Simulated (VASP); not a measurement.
# Cu3Ge (P-6m2) in VASP: single point with PBEsol

Aim: the single point of Cu3Ge with PBEsol.

Everything below comes from runs of VASP 6.6.1. Logs are shortened: lines on timing, memory, paths and dates and some standing lists are left out, and cuts for length are marked.

## Step 1: The cell of the first run

The structure is hexagonal, space group P-6m2 (No. 187). The conventional cell has a = 2.728 Å, b = 2.728 Å, c = 8.269 Å, α = 90.00°, β = 90.00°, γ = 120.00°. Within 3.4 Å of Cu (site symmetry -6m2) lie 12 Cu at 2.55 to 2.73 Å. Within 3.4 Å of Cu (site symmetry 3m) lie 9 Cu at 2.55 to 2.73 Å and 3 Ge at 2.65 Å. Within 3.5 Å of Ge (site symmetry -6m2) lie 6 Cu at 2.65 Å and 6 Ge at 2.73 Å.

## Step 2: Single point, PBEsol

The input, INCAR:

```
SYSTEM = Cu3Ge
ALGO = Normal ; EDIFF = 1E-6
ENCUT = 600 ; GGA = PS
GGA_COMPAT = .FALSE. ; ISIF = 2
ISMEAR = -1 ; LASPH = .TRUE.
LCHARG = .FALSE. ; LREAL = .FALSE.
LWAVE = .FALSE. ; NBANDS = 32
NELM = 120 ; PREC = Accurate
SIGMA = 0.1
```

The input, KPOINTS:

```
k-points
0
G
  11 11 3
  0 0 0
```

The input, POSCAR:

```
Cu3Ge
1.0
    2.7283740000      0.0000000000      0.0000000000
   -1.3641870000      2.3628410000      0.0000000000
    0.0000000000      0.0000000000      8.2694850000
Cu Ge
3 1
Direct
    0.0000000000      0.0000000000      0.5000000000
    0.6666666667      0.3333333333      0.7423080000
    0.6666666667      0.3333333333      0.2576920000
    0.0000000000      0.0000000000      0.0000000000
```

Potentials or basis: VASP PAW PBE potentials, release 64 (Cu, Ge_d).

Launch:

```console
$ cat potpaw_PBE.64/Cu/POTCAR potpaw_PBE.64/Ge_d/POTCAR > POTCAR
$ mpirun -np 1 vasp_std > vasp.out
```

OUTCAR:

```text
SYSTEM = Cu3Ge
   EDIFF = 1E-6
   ENCUT = 600
   GGA = PS
   ISIF = 2
   ISMEAR = -1
   LASPH = .TRUE.
   LREAL = .FALSE.
   NELM = 120
   PREC = Accurate

 ion  position               nearest neighbor table
   1  0.000  0.000  0.500-   2 2.55   3 2.55   2 2.55   3 2.55   2 2.55   3 2.55
   2  0.667  0.333  0.742-   1 2.55   1 2.55   1 2.55   4 2.65   4 2.65   4 2.65
   3  0.667  0.333  0.258-   1 2.55   1 2.55   1 2.55   4 2.65   4 2.65   4 2.65
   4  0.000  0.000  0.000-   2 2.65   3 2.65   2 2.65   3 2.65   2 2.65   3 2.65

  LATTYP: Found a hexagonal cell.
 ALAT       =     2.7283740000
 C/A-ratio  =     3.0309206143

  Lattice vectors:

 A1 = (   2.7283740000,   0.0000000000,   0.0000000000)
 A2 = (  -1.3641870000,   2.3628410000,   0.0000000000)
 A3 = (   0.0000000000,   0.0000000000,   8.2694850000)

Analysis of symmetry for initial positions (statically):
=====================================================================
 Subroutine PRICEL returns:
 Original cell was already a primitive cell.

 Routine SETGRP: Setting up the symmetry group for a
 hexagonal supercell.

 Subroutine GETGRP returns: Found 12 space group operations
 (whereof 12 operations were pure point group operations)
 out of a pool of 24 trial point group operations.

The static configuration has the point symmetry D_3h.

Analysis of symmetry for dynamics (positions and initial velocities):
=====================================================================
 Subroutine PRICEL returns:
 Original cell was already a primitive cell.

 Routine SETGRP: Setting up the symmetry group for a
 hexagonal supercell.

 Subroutine GETGRP returns: Found 12 space group operations
 (whereof 12 operations were pure point group operations)
 out of a pool of 24 trial point group operations.

The dynamic configuration has the point symmetry D_3h.

 Subroutine INISYM returns: Found 12 space group operations
 (whereof 12 operations are pure point group operations),
 and found     1 'primitive' translations

----------------------------------------------------------------------------------------

                                     Primitive cell

  volume of cell :      53.3110

[... 86 lines left out ...]
   ISPIN  =      1    spin polarized calculation?
   LNONCOLLINEAR =      F non collinear calculations
   LSORBIT =      F    spin-orbit coupling
   LASPH  =      T    aspherical Exc in radial PAW
   ENCUT  =  600.0 eV  44.10 Ry    6.64 a.u.   5.45  5.45 16.52*2*pi/ulx,y,z
   NELM   =    120;   NELMIN=  2; NELMDL= -5     # of ELM steps
   EDIFF  = 0.1E-05   stopping-criterion for ELM
   LREAL  =      F    real-space projection
   EDIFFG = 0.1E-04   stopping-criterion for IOM
   NSW    =      0    number of steps for IOM
   IBRION =     -1    ionic relax: 0-MD 1-quasi-New 2-CG
   NFREE  =      0    steps in history (QN), initial steepest desc. (CG)
   ISIF   =      2    stress and relaxation
   ISYM   =      2    0-nonsym 1-usesym 2-fastsym
   POTIM  = 0.5000    time-step for ionic-motion
   TEBEG  =    0.0;   TEEND  =   0.0 temperature during run
   PSTRESS=    0.0 pullay stress
   NELECT =      47.0000    total number of electrons
   NUPDOWN=      -1.0000    fix difference up-down
   EMIN   =  10.00;   EMAX   =-10.00  energy-range for DOS
   EFERMI =   0.00;   METHOD = LEGACY
   ISMEAR =    -1;   SIGMA  =   0.10  broadening in eV -4-tet -1-fermi 0-gaus
   EFERMI_NEDOS =   21; number of points for ismear=-14 and -15
   IALGO  =     38    algorithm
   IMIX   =      4    mixing-type and parameters
     AMIX     =   0.40;   BMIX     =  1.00
     AMIX_MAG =   1.60;   BMIX_MAG =  1.00
  volume/ion in A,a.u.               =      13.33        89.94
  Fermi-wavevector in a.u.,A,eV,Ry     =   1.569767  2.966429 33.527042  2.464168
  Thomas-Fermi vector in A             =   2.671600
   LORBIT       =      0    0 simple, 1 ext, 2 COOP (PROOUT), +10 PAW based schemes
   GGA     = PS    functional components
   LHFCALC =     F    Hartree Fock is set to
   AEXX    =    0.0000 exact exchange contribution
   IVDW    =     0    specifies the selected vdW correction
   LEPSILON=     F    determine dielectric tensor
   LRPA    =     F    only Hartree local field effects (RPA)
 non-spin polarized calculation
  energy-cutoff  :      600.00
  volume of cell :       53.31
 maximum number of plane-waves:      1815
 NGX is ok and might be reduce to    24
   NGX = 11   NGY = 11   NGZ = 33

 number of electron      47.0000015 magnetization

 Free energy of the ion-electron system (eV)
  ---------------------------------------------------
  ext. energy  EPLUGINS =         0.00000000
  ---------------------------------------------------
  free energy    TOTEN  =       -17.34230264 eV

  energy without entropy =      -17.30245739  energy(sigma->0) =      -17.32238002

 E-fermi :   7.4070     XC(G=0): -12.5058

 val. band max:        7.3554019028   @ k =   0.2727   0.2727   0.0000
 cond. band min:       7.5319901137   @ k =   0.1818   0.0000   0.0000
 fundamental gap:      0.1765882109
 Fermi energy:         7.4070077729

 k-point     1 :       0.0000    0.0000    0.0000
  band No.  band energies     occupation
      1     -17.4379      2.00000
      2     -17.4379      2.00000
      3     -17.4026      2.00000
      4     -17.2678      2.00000
      5     -17.2678      2.00000
      6      -6.0024      2.00000
[... 829 lines left out ...]
     31      19.3399      0.00000
     32      20.8895      0.00000

 [... further k-points ...]

------------------------ aborting loop because EDIFF is reached ----------------------------------------

  FORCE on cell =-STRESS in cart. coord.  units (eV):
  Direction    XX          YY          ZZ          XY          YZ          ZX
  --------------------------------------------------------------------------------------
  -------------------------------------------------------------------------------------
  Total       -1.5458971     -1.5458969     -1.9223880      0.0000000      0.0000000     -0.0000000
  in kB      -46.4594766    -46.4594690    -57.7743087      0.0000000      0.0000000     -0.0000000
  external PRESSURE =     -50.2310848 kB  Pullay stress =       0.0000000 kB

 VOLUME and BASIS-vectors are now :
 -----------------------------------------------------------------------------
  energy-cutoff  :      600.00
  volume of cell :       53.31
      direct lattice vectors                 reciprocal lattice vectors
     2.728374000  0.000000000  0.000000000     0.366518666  0.211609668  0.000000000
    -1.364187000  2.362841000  0.000000000     0.000000000  0.423219336  0.000000000
     0.000000000  0.000000000  8.269485000     0.000000000  0.000000000  0.120926515

 POSITION                                       TOTAL-FORCE (eV/Angst)
 -----------------------------------------------------------------------------------
      0.00000      0.00000      4.13474        -0.000000      0.000000     -0.000000
      1.36419      0.78761      6.13850        -0.000000      0.000000     -0.033719
      1.36419      0.78761      2.13098        -0.000000      0.000000      0.033719
      0.00000      0.00000      0.00000         0.000000     -0.000000     -0.000000
 -----------------------------------------------------------------------------------
    total drift:                               -0.000000     -0.000000      0.000000

  FREE ENERGIE OF THE ION-ELECTRON SYSTEM (eV)
  ---------------------------------------------------
  free  energy   TOTEN  =       -17.3423026449 eV

  energy  without entropy=      -17.3024573939  energy(sigma->0) =      -17.32238002
```

stdout:

```text
POSCAR found type information on POSCAR CuGe
 POSCAR found :  2 types and       4 ions
 scaLAPACK will be used
 -----------------------------------------------------------------------------
|                                                                             |
|                                                                             |
|     You enforced a specific xc type in the INCAR file but a different       |
|     I HOPE YOU KNOW WHAT YOU ARE DOING!                                     |
|                                                                             |
 -----------------------------------------------------------------------------

 LDA part: xc-table for (Slater+PW92), standard interpolation
 POSCAR, INCAR and KPOINTS ok, starting setup
 FFT: planning ... GRIDC
 FFT: planning ... GRID_SOFT
 FFT: planning ... GRID
 WAVECAR not read
 entering main loop
```

Run time: 90 s. Hardware: 1 thread of Intel Xeon 8481C, shared host; peak memory 0.22 GiB.

Results:

```yaml
Free_energy: -17.3423 eV
Pressure: -5.0 GPa
Largest_force: 0.034 eV/Å
Band_gap_on_the_k_mesh: zero (an odd number of electrons rules out a gap without spin polarisation)
```

Forces on the atoms (eV/Å):
```
Cu   0.000  0.000  0.000
Cu   0.000  0.000 -0.034
Cu   0.000  0.000  0.034
Ge   0.000  0.000  0.000
```

Levels at points of the mesh, in eV from the Fermi level:
```
           k point  band 20  band 21  band 22  band 23  band 24  band 25  band 26  band 27  band 28  band 29
(0.00, 0.00, 0.00)    -2.16    -2.16    -1.78    -1.78    -1.78     1.43    10.54    10.76    10.76    11.17
```

Caveat: the cell stands under tension; the PAW data sets were made with another functional, which shifts forces and pressure a little.

The gap in the log of VASP goes by the Fermi energy; the results here count the filled bands.